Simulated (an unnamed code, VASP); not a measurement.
# Cross-check of Hf32O65 (start site: O_i (6-fold void)) between VASP and the unnamed code

Wanted: the spread between two codes on one cell, functional and k mesh. The cell is taken from a series of runs on this material, whose earlier steps may have relaxed, scaled, displaced or heated it; both programs get it as it stands.

Calculated with the unnamed code; plane waves, with VASP 6.6.1 beside it; HSE06.

## Step 1: Set-up

The cell holds 97 atoms: 32 Hf and 65 O. Its edges and angles: a = 10.229 Å, b = 10.363 Å, c = 10.593 Å, α = 90.0°, β = 99.5°, γ = 90.0°. It derives from HfO2 (HfO2 (P2_1/c)). Nearest the centre at fractional (0.435, 0.235, 0.483): O97 at 0.62 Å, Hf7 at 1.80 Å, O43 at 2.10 Å, O77 at 2.25 Å, O72 at 2.28 Å, Hf17 at 2.35 Å, O46 at 2.57 Å, Hf2 at 2.63 Å. The cell carries charge −2.

## Step 2: VASP: single point, HSE06

With cell and atoms fixed, the geometry can't cause a difference; cores, projectors, grids and the points listed under the comparison can.

Lines of VASP's logs that name or quote its potential files are left out.

The run reads the wave functions of an earlier VASP run, which isn't shown here.

INCAR reads:

```
SYSTEM = Hf32O65
PREC = Accurate
ENCUT = 520
EDIFF = 1E-06
NELM = 100
ISMEAR = 0
SIGMA = 0.01
LREAL = Auto
ALGO = Normal
LHFCALC = .TRUE.
AEXX = 0.25
GGA = PE
HFSCREEN = 0.208
LASPH = .TRUE.
NELECT = 712
NBANDS = 423
PRECFOCK = Fast
LORBIT = 11
LWAVE = .FALSE.
LCHARG = .FALSE.
ISIF = 2
```

POSCAR reads:

```
Hf32O65
1.0
   10.2294504898      0.0000000000      0.0087819208
    0.0000000000     10.3626286749      0.0000000000
   -1.7504376039      0.0000000000     10.4476751421
Hf O
32 65
Direct
    0.1415800000      0.2278700000      0.3546300000
    0.3747800000      0.4699800000      0.3995800000
    0.3602100000      0.2787000000      0.1370600000
[... 3 atom lines left out ...]
    0.3730900000      0.2713000000      0.6292600000
    0.1372400000      0.0205300000      0.6040200000
[... 1 atom line left out ...]
    0.3634500000      0.9785600000      0.3946000000
[... 5 atom lines left out ...]
    0.1402700000      0.5191300000      0.6009700000
    0.6073300000      0.2439300000      0.3618300000
[... 3 atom lines left out ...]
    0.6380700000      0.2267800000      0.8559000000
[... 1 atom line left out ...]
    0.8598600000      0.2715500000      0.6470800000
    0.6409700000      0.0170200000      0.6039600000
[... 7 atom lines left out ...]
    0.6380600000      0.5265900000      0.6130500000
    0.2179100000      0.3742600000      0.4862400000
    0.2777200000      0.1187600000      0.2582900000
[... 1 atom line left out ...]
    0.2273500000      0.3725800000      0.2370700000
    0.0350200000      0.1631500000      0.1747000000
    0.4697800000      0.3978100000      0.0444200000
    0.4882300000      0.3975800000      0.2705800000
    0.0312500000      0.0846100000      0.4229300000
[... 1 atom line left out ...]
    0.2762500000      0.1191400000      0.7580800000
    0.2696500000      0.1229700000      0.5086300000
    0.2234000000      0.3762700000      0.7341100000
    0.0326700000      0.1654100000      0.6730700000
    0.4541600000      0.4503400000      0.6043000000
    0.4656000000      0.3271200000      0.8160900000
[... 1 atom line left out ...]
    0.2229100000      0.8710200000      0.4885500000
    0.2734100000      0.6169800000      0.2596000000
[... 1 atom line left out ...]
    0.2228000000      0.8767700000      0.2384700000
[... 2 atom lines left out ...]
    0.4610000000      0.8260100000      0.3294600000
[... 3 atom lines left out ...]
    0.2741200000      0.6321000000      0.5084000000
[... 2 atom lines left out ...]
    0.4626300000      0.9198600000      0.5791500000
[... 2 atom lines left out ...]
    0.7197800000      0.3758500000      0.4930500000
    0.7727800000      0.1215600000      0.2622100000
[... 1 atom line left out ...]
    0.7310200000      0.3778500000      0.2411600000
    0.5276300000      0.1678300000      0.1799900000
[... 1 atom line left out ...]
    0.9690000000      0.3334000000      0.3293900000
    0.5455500000      0.0635800000      0.4153600000
[... 1 atom line left out ...]
    0.7786100000      0.1219300000      0.7660400000
    0.7750700000      0.1303700000      0.5160300000
    0.7238000000      0.3792500000      0.7425300000
    0.5405800000      0.1613700000      0.6727800000
[... 2 atom lines left out ...]
    0.5334900000      0.0851200000      0.9282500000
    0.7253500000      0.8681000000      0.4919800000
[... 6 atom lines left out ...]
    0.5370100000      0.5884500000      0.4329500000
[... 8 atom lines left out ...]
    0.4445900000      0.2809700000      0.4486100000
```

KPOINTS reads:

```
Automatic mesh
0
Gamma
1 1 1
0 0 0
```

The projector-augmented-wave data sets are Hf_pv and O (PBE family, release 64).

Launch:

```sh
export OMP_NUM_THREADS=3
mpirun -np 1 vasp_gam
```

Numbers of over 12 decimals in the logs are rounded to 6 here.

Output:

```text
[banner, memory and clock lines left out]
running    1 mpi-ranks, on    1 nodes
[...]
Offloading initialized ...    1 GPUs detected
[...]
LDA part: xc-table for (Slater+PW92), standard interpolation
 found WAVECAR, reading the header
 POSCAR, INCAR and KPOINTS ok, starting setup
[...]
reading WAVECAR
 the WAVECAR file was read successfully
 initial charge from wavefunction
 entering main loop
       N       E                     dE             d eps       ncg     rms          rms(c)
DAV:   1    -0.116500525018E+04   -0.11650E+04   -0.25540E+01   892   0.933E+00    0.135E+01
DAV:   2    -0.116498851353E+04    0.16737E-01   -0.12815E+00   932   0.211E+00    0.802E+00
DAV:   3    -0.116481582339E+04    0.17269E+00   -0.48234E-01   940   0.113E+00    0.635E+00
DAV:   4    -0.116480154680E+04    0.14277E-01   -0.89019E-02   941   0.482E-01    0.521E+00
[...]
DAV:  14    -0.116479157650E+04   -0.18774E-05   -0.25770E-07   517   0.105E-03    0.323E-02
DAV:  15    -0.116479157760E+04   -0.11036E-05   -0.10789E-07   516   0.753E-04    0.189E-02
DAV:  16    -0.116479157823E+04   -0.63315E-06   -0.52784E-08   509   0.504E-04
   1 F= -.11647916E+04 E0= -.11647916E+04  d E =-.704644E-15
```

From OUTCAR (step 2):

```text
  FREE ENERGIE OF THE ION-ELECTRON SYSTEM (eV)
  ---------------------------------------------------
  free  energy   TOTEN  =     -1164.7915782323 eV

  energy  without entropy=    -1164.7915782323  energy(sigma->0) =    -1164.79157823
```

The run ends at a pressure of -1.84 GPa, with forces up to 0.28 eV/Å.

## Step 3: unnamed code: single point, HSE06

The unnamed code runs on its PAW soft_1 files.

The same cell, functional and mesh now go to the unnamed code.

input.yaml reads:

```yaml
crystal:
  checkpoint: "../qm2.relax.run"
  host: checkpoint
total_charge: -2
basis:
  ecutwfc: 420
  xc_grid: 2
hamiltonian:
  xc: hse06
  pseudopotentials: { kind: paw, paw: { folder: soft_1 } }
kpoints:
  mp_grid: { grid: [1, 1, 1] }
scf:
  occupations: { method: fixed }
  max_iter: 100
output:
  forces: true
  charged_corrections:
    epsilon: [[5.04, 0.0, 0.14], [0.0, 5.06, 0.0], [0.14, 0.0, 4.74]]
    static_epsilon: [[21.35, 0.0, 1.58], [0.0, 19.46, 0.0], [1.58, 0.0, 15.71]]
    defect_position: [0.434643, 0.234509, 0.483378]
  eigenvalues: true
  eigenstates: { localisation: true }
checkpoint:
  write: "../qm2.hyb.run"
  compress: false
  write_wavefunctions: false
  write_every: 100000
```

Launch:

```sh
dft run input.yaml --threads 32 --pin off --max-ram 131891MiB --backend cuda --events-out ev --progress --plain --runs-dir out
```

Output:

```text
crystal.checkpoint: the structure is that of <dir>, a `relax` run, at its step 8: its result, under r2scan at a charge of -2 e; 97 atoms read, 0 with a starting moment; this deck's functional is hse06; no density is read with it (checkpoint.read); crystal.structure_sha256 for this input is
exact exchange: scf.exx.singularity resolves to wigner_seitz, which cuts the screened interaction at the faces of the exchange supercell's Wigner-Seitz cell, so that each pair interacts once, at the shortest of its separations (the periodic images that this leaves out come, for a point-like exchange hole, to about 0.005 eV on a filled level). The cut falls within the interaction's reach, and what an exchange supercel
Engine: dft, aarch64-unknown-linux-gnu
Pseudopotentials: kind: paw
Pseudopotential: Hf, paw, valence charge 26, recommended cutoff 420 eV (normal), soft_1/Hf.paw
Pseudopotential: O, paw, valence charge 6, recommended cutoff 420 eV (normal), soft_1/O.paw
Functional definition: HSE06
  parameter a = 0.25
  parameter omega = 0.11/bohr
  exchange = pbe_x - a*pbe_x_sr(omega) + a*exact_x_sr(omega)
  correlation = pbe_c
davidson cushion auto → on  (no smearing: the cushion is to keep the highest requested band from converging to the state above it; pin scf.eigensolver.cushion to override)
[...]
Crystal: 97 atoms, lattice volume = 1107.655 Å³
Basis set: ecut = 420 eV, 21675 PW (Γ), exchange–correlation on 144×144×144 points (8 copies of the dense FFT grid, shifted against one another)
Bands: 735, of which v1, the nominal top of the filled ones, is band 612 counted from 1 (611 counted from 0)
Symmetry: 1 space group operations
Space group: P1 (ITA 1), of the structure as read, at distance tolerance 1.0e-4 Å
k-points: 1
Non-local potential: Hf, projectors of the file, l = 0: 3, l = 1: 2, l = 2: 2, l = 3: 3
Non-local potential: O, projectors of the file, l = 0: 2, l = 1: 2, l = 2: 1
PAW form: soft (Blöchl's): semilocal exchange-correlation on the pseudo side does not see the compensation charge
PAW frozen core: Hf, regenerated for the run's functional, and the local potential with it (the file was generated under x = pbe(κ = 0.804, μ = 0.219515), c = pbe(β = 0.066725))
PAW frozen core: O, regenerated for the run's functional, and the local potential with it (the file was generated under x = pbe(κ = 0.804, μ = 0.219515), c = pbe(β = 0.066725))
PAW one-centre angular grid: Hf, 590 points (default); XC on 64 Gauss nodes
PAW one-centre angular grid: O, 110 points (default); XC on 96 Gauss nodes
Initial density: superposition of atomic densities (chi_scale 0.1, normalization cell, long waves kept (reshape's long-wave potential 0.05 eV rms))
Initial wavefunctions: pseudopotential atomic-orbital guess
[...]
Functional: x = pbe(κ = 0.804, μ = 0.219515), c = pbe(β = 0.066725), warm-up for x = pbe(κ = 0.804, μ = 0.219515) + 0.25 (exact − pbe) at short range (hse, ω = 0.207870 Å⁻¹), c = pbe(β = 0.066725); HSE06 as pw.x's `hse` composes it (authors' and Libxc's form: `xc: wpbeh`)
SCF iter   1: F=—  HF=-540146.935926 eV  |Δ(HF+E_count)|=         —  Δρ=7.97e-2  dr2=5.43e1  Hψ=2069
preconditioner: auto → none  [insulator: Δε(μ)=3.278 eV  Ē_g=19.026 eV  n_scr=414 (ndim 8)  ℏωp=38.0 eV  f_vac=0.008]
SCF iter   2: F=—  HF=-540135.946007 eV  |Δ(HF+E_count)|=    1.10e1  Δρ=3.41e-2  dr2=9.65e0  Hψ=2311
[...]
SCF iter   8: F=-540134.849149 eV  HF=-540134.849383 eV  |Δ(HF+E_count)|=   7.85e-4  Δρ=1.73e-4  dr2=3.28e-4  Hψ=1881
SCF 1 stopped early in 8 iterations: F = -540134.849149 eV  dr2 = 3.28e-4
  greatest PAW one-centre occupation: 0.999 electrons in one spin orbital (limit 2), on the Hf atom at site 39 (counted from 0), in its partial waves of l = 0
[...]
Exchange kernel: α = 0.2500, screened, ω = 0.2079 Å⁻¹, Wigner–Seitz truncation, v(0) = 922.9908 eV·Å³, q-mesh 1×1×1, nearest image of the exchange supercell L = 10.23 Å, pair-density grid 50×50×50, without the augmentation charges, whose exchange is taken in its separable form (sized by the pseudopotential files, 72×72×72 at the most), smooth part of the exact exchange by density-matrix convolution of real orbitals (
Frozen-core exchange: fock
SCF iter   1: F=—  HF=-540140.304552 eV  |Δ(HF+E_count)|=         —  Δρ=1.13e-2  dr2=1.55e0  Hψ=4919  reapply=1
preconditioner: auto → none  [insulator: Δε(μ)=5.549 eV  Ē_g=21.568 eV  n_scr=414 (ndim 8)  ℏωp=38.0 eV  f_vac=0.071]
SCF iter   2: F=—  HF=-540138.604606 eV  |Δ(HF+E_count)|=    1.70e0  Δρ=8.04e-3  dr2=4.49e-1  Hψ=3481
[...]
SCF iter   9: F=-540139.062703 eV  HF=-540139.062718 eV  |Δ(HF+E_count)|=   6.67e-5  Δρ=3.40e-5  dr2=3.86e-5  Hψ=1753
SCF 2 stopped early in 9 iterations: F = -540139.062703 eV  dr2 = 3.86e-5
  Residual-converged pass: ⟨swp⟩=4.0  Hψ=2536  notcnv=0  max |occ|·‖R‖ = 2.0e-6 eV (tolerance 6.7e-6 eV)  dr2=3.76e-5  dr2_onsite=4.15e-6  max |Δocc| = 0.0e0
  greatest PAW one-centre occupation: 1.001 electrons in one spin orbital (limit 2), on the Hf atom at site 39 (counted from 0), in its partial waves of l = 0
hybrid outer 1: dexx = +6.214e-1 eV, tail = 1.53e-2 eV
[...]
Exchange kernel: α = 0.2500, screened, ω = 0.2079 Å⁻¹, Wigner–Seitz truncation, v(0) = 922.9908 eV·Å³, q-mesh 1×1×1, nearest image of the exchange supercell L = 10.23 Å, pair-density grid 50×50×50, without the augmentation charges, whose exchange is taken in its separable form (sized by the pseudopotential files, 72×72×72 at the most), smooth part of the exact exchange by density-matrix convolution of real orbitals (
Frozen-core exchange: fock
SCF iter   1: F=—  HF=-540139.031227 eV  |Δ(HF+E_count)|=         —  Δρ=1.91e-4  dr2=3.47e-4  Hψ=1617
[...]
SCF iter   7: F=-540139.031349 eV  HF=-540139.031349 eV  |Δ(HF+E_count)|=   1.05e-7  Δρ=1.20e-6  dr2=1.39e-8 sched 4.24e-12)  Hψ=1981
SCF 3 converged in 7 iterations: F = -540139.031349 eV  dr2 = 1.39e-8
  Residual-converged pass: ⟨swp⟩=3.0  Hψ=1498  notcnv=0  max |occ|·‖R‖ = 2.8e-6 eV (tolerance 3.1e-6 eV)  dr2=1.38e-8  dr2_onsite=1.18e-9  max |Δocc| = 0.0e0
[...]
hybrid outer 2: dexx = +6.946e-5 eV, tail = 1.68e-6 eV, Δε = 7.77e-3 eV (about 1.96e-4 eV left of the loop's levels), ΔF = 1.19e-2 eV/Å (tail 2.52e-3)
[...]
Frozen-core exchange: fock
SCF iter   1: F=—  HF=-540139.031339 eV  |Δ(HF+E_count)|=         —  Δρ=3.26e-6  dr2=1.27e-7  Hψ=1803
[...]
SCF iter   2: F=-540139.031339 eV  HF=-540139.031339 eV  |Δ(HF+E_count)|=   1.77e-8  Δρ=8.75e-7  dr2=9.55e-9 sched 9.27e-12)  Hψ=2076
SCF 4 converged in 2 iterations: F = -540139.031339 eV  dr2 = 9.55e-9
[...]
hybrid outer 3: dexx = +2.935e-8 eV, tail = 2.23e-8 eV, Δε = 1.49e-4 eV (about 2.64e-5 eV left of the loop's levels), ΔF = 2.16e-4 eV/Å (tail 4.80e-4)
hybrid SCF converged: 3 outer / 18 inner (+8 warm-up), last move |dexx| = 2.93e-8 eV, tail = 2.23e-8 eV
Stability not checked: this state was not tested for a lower state beside it, because the functional holds exact exchange (a hybrid, or Hartree-Fock), whose exchange loop this test does not read (fock_operator; see scf.lower_state_search)
Free energy (F): -540139.031339 eV
Frozen-core exchange: fock
Harris-Foulkes:  -540139.031339 eV  (|F-HF|=4.07e-9)
Internal energy: -540139.031339 eV  (E = F + TS)
E sigma→0 (E₀):  -540139.031339 eV
Fermi energy:    12.410986 eV
--- Per-component energies (eV) ---
  E_band       = -4375.888780
  E_kinetic    = 23955.619466
  E_local      = -235640.140738  (includes V_loc(G=0)·N_el)
  E_nonlocal   = 4923.162278
  E_hartree    = 111991.270045
  E_xc         = -10486.393408
  E_vxc        = -11173.259615  (∫ρ·V_xc dr)
  E_exx        = -4971.108501  (= α·E_x^exact, valence–valence)
  E_paw        = -254349.933953  (= ΣΔE_a)
  E_vpaw       = -481.641640  (= ΣTr[D̂ρ^β])
  E_aug_tail   = 0.051872  (compensation charges beyond the density's cutoff)
  E_ewald      = -175596.696927
  E_core_change = 35.138545  (= ΣΔE_core)
  E_smearing   = -0.000000  (= −TS)
  E_closure    = -0.000017  (closes the sum)
  E_deformation_potential = -44.557446  (in the stress; not in F)
  Σ components = -540139.031339   (vs F -540139.031339, Δ=1.16e-10)
--- Forces (eV/Å), atoms counted from 1 ---
  atom   1  Hf    -0.04336620     0.01598904    -0.05293606
  atom   2  Hf     0.04648599    -0.04948264     0.05720461
  atom   3  Hf     0.08894375     0.00968440     0.03574324
  atom   4  Hf    -0.05728184    -0.00227362    -0.05414447
  atom   5  O      0.06277771    -0.00057102     0.02102830
  atom   6  O     -0.07201552    -0.00346146    -0.02103112
  [... 91 more lines of this table ...]
  max |Σ_I F_I| component: 6.06e-5 eV/Å
--- Charged-cell corrections in eV (Makov–Payne, q = -2.000 e, ε = [[5.040, 0.000, 0.140], [0.000, 5.060, 0.000], [0.140, 0.000, 4.740]] of the electrons, [[21.350, 0.000, 1.580], [0.000, 19.460, 0.000], [1.580, 0.000, 15.710]] with the ions) ---
  F (periodic)     = -540139.031339  (uncorrected; the corrections below are reported, never added to it)
  E_corr1          = +1.598780  (monopole, q²α_M/2ε̄L, of the cell on which ε is isotropic)
  F Makov-Payne    = n/a  (the rows are of the electrons' constant alone; dft place-levels tells what screens the charge)
  no potential alignment in this run, which stands beside a crystal: run the host's input off dft write-host-input, and read the two finished runs by dft place-levels (neither reads a slab, a wire or a sheet, whose cell leaves a vacuum)
--- Band table (eV) ---
  k-point 0: bands = ["-51.2083", "-51.1276", "-51.1187", "-51.1140", "-51.1114", "-51.1046", "-51.1009", "-51.0972", "-51.0888", "-51.0842", "-51.0833", "-51.0816", "-51.0625", "-51.0605", "-51.0582"
```

The job ended after 10 s (1 × NVIDIA GB200 with 32 threads of Arm Neoverse V2, shared host; peak memory 2.5 GiB).

## Step 4: Comparison

Known differences besides the potentials themselves: exact exchange at q = 0 is treated differently, which shows on coarse meshes; VASP keeps PBE cores, the unnamed code makes them for the functional; fixed occupations in the unnamed code, narrow Gaussian smearing in VASP; the cutoff is 420 eV in the unnamed code and 520 eV in VASP (PREC = Accurate, projectors in real space); VASP takes a coarser grid for exact exchange (PRECFOCK = Fast). Total energies have different zeros and are not compared.

The two programs side by side:

| quantity | unnamed code | VASP | difference |
| --- | --- | --- | --- |
| gap on the k mesh (eV) | 5.337 | 5.251 | +0.085 |

Forces on 7 of the 97 atoms, those with the largest forces and the largest differences (eV/Å; atoms numbered as in POSCAR):

| atom | unnamed code x, y, z | VASP x, y, z |
| --- | --- | --- |
| Hf2 | 0.046, -0.049, 0.057 | 0.198, -0.166, 0.116 |
| Hf6 | 0.078, -0.003, 0.051 | 0.185, -0.100, 0.120 |
| Hf7 | 0.084, 0.041, -0.031 | 0.235, 0.115, -0.073 |
| Hf17 | -0.063, 0.012, -0.019 | -0.258, 0.027, -0.047 |
| Hf29 | -0.059, 0.001, -0.070 | -0.149, -0.054, -0.157 |
| Hf32 | -0.083, -0.008, -0.075 | -0.182, 0.078, -0.138 |
| O39 | -0.043, -0.094, -0.012 | -0.156, -0.216, 0.064 |

The forces differ by 53 meV/Å r.m.s., which is 58.7 % of the r.m.s. force of 0.090 eV/Å (both taken over all components). A gap on the mesh is an upper bound, since the band edges may lie between its points; neither run holds spin-orbit coupling, which can move the band edges of a compound of Hf. The cell carries a charge of -2 e against a uniform background, so its pressure also hangs on how the neutralising background is counted, and in a defect's cell a gap may be the spacing between its levels.

## Step 5: Summary of results

```
r.m.s. force difference (single point, HSE06)         : 53 meV/Å
difference in gap on the k mesh (single point, HSE06) : 0.085 eV
```

The r.m.s. force difference is 53 meV/Å (single point, HSE06), beyond the 12 meV/Å picked in this series as the mark of a large difference. The data sets hold unlike numbers of valence electrons (1224 in the unnamed code and 712 in VASP), so part of the differences may come from the potentials. By the marks of this series, far apart in the single point, HSE06 pair: the r.m.s. force difference, 53 meV/Å and the difference in gap on the k mesh, 0.085 eV. What causes the difference of the single point, HSE06 pair stays open here. Such differences can come from data sets, numerical settings and the points named under the comparisons, not from the functional's error against experiment.

[Lines on the potential files, build, host, timing and source positions are cut from VASP's logs without a mark.]

[Logs are printed without paths, hosts, clocks, repeated set-up lines and the standing remarks that a program may print on its own settings, such as how far it seeks lower states.]

[Hosts, paths, dates, database ids (printed as entryN), source tags and the programs' standing remarks are cut or masked in the printed files.]

[VASP runs that did not converge can be left out without a line of their own.]
